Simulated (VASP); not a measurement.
Re2C:

```
CELL_PARAMETERS angstrom
2.85577 0.00000 0.00000
-1.42789 2.47317 0.00000
0.00000 0.00000 9.86286
ATOMIC_POSITIONS crystal
Re 0.33333 0.66667 0.89165
Re 0.66667 0.33333 0.39165
Re 0.66667 0.33333 0.10835
Re 0.33333 0.66667 0.60835
C 0.66667 0.33333 0.75000
C 0.33333 0.66667 0.25000
```

The cell is a database's computed one.

| Quantity | Value |
| --- | --- |
| Program | VASP 6.6.1 |
| Task | relaxation of cell and atoms |
| Functional | RPBE |
| Potentials or basis | VASP PAW PBE potentials, release 64 (Re, C) |
| Cutoff | 600 eV |
| k mesh | 11 × 11 × 3 |
| Occupations | fermi-dirac, width 0.05 eV |
| Spin | no spin polarisation |

At the start: pressure 7.5 GPa; volume 11.61 Å³/atom.

Q: How do energy, volume and symmetry change on relaxing?

A: Over 10 steps the energy falls by 4.9 meV/atom and the volume is 11.82 Å³/atom (+1.8 %); space group P6_3/mmc (No. 194, to 0.05 Å).

The path:
| step | energy change (eV) | largest force (eV/Å) | pressure (GPa) | volume (Å³) |
| --- | --- | --- | --- | --- |
| 1 | 0.0000 | 0.1434 | 7.49 | 69.66 |
| 2 | 0.2851 | 0.4156 | -21.03 | 75.28 |
| 3 | -0.0291 | 0.0123 | -0.13 | 70.93 |
| 4 | -0.0291 | 0.0093 | -0.02 | 70.90 |
| 5 | -0.0291 | 0.0065 | 0.13 | 70.88 |
| 6 | -0.0292 | 0.0184 | 0.11 | 70.90 |
| 7 | -0.0292 | 0.0057 | 0.11 | 70.89 |
| 8 | -0.0292 | 0.0026 | 0.12 | 70.89 |
| 9 | -0.0292 | 0.0029 | -0.25 | 70.96 |
| 10 | -0.0292 | 0.0035 | 0.01 | 70.91 |

Final structure:
```
Re C
1.0
     2.87220    0.00000    0.00000
    -1.43610    2.48740    0.00000
     0.00000    0.00000    9.92510
Re C
4 2
Direct
  0.33333 0.66667 0.89181
  0.66667 0.33333 0.39181
  0.66667 0.33333 0.10819
  0.33333 0.66667 0.60819
  0.66667 0.33333 0.75000
  0.33333 0.66667 0.25000
```

Caveat: the PAW data sets were made with another functional, which shifts forces and pressure a little.

The RPBE cell relaxation behind this (6 atoms in its input) took 4.6 min on one MPI rank of Intel Xeon Platinum 8259CL (Skylake/Cascade Lake). Launch command: `mpirun -np 1 vasp_std > vasp.out`. The host was shared, so the time is rough.
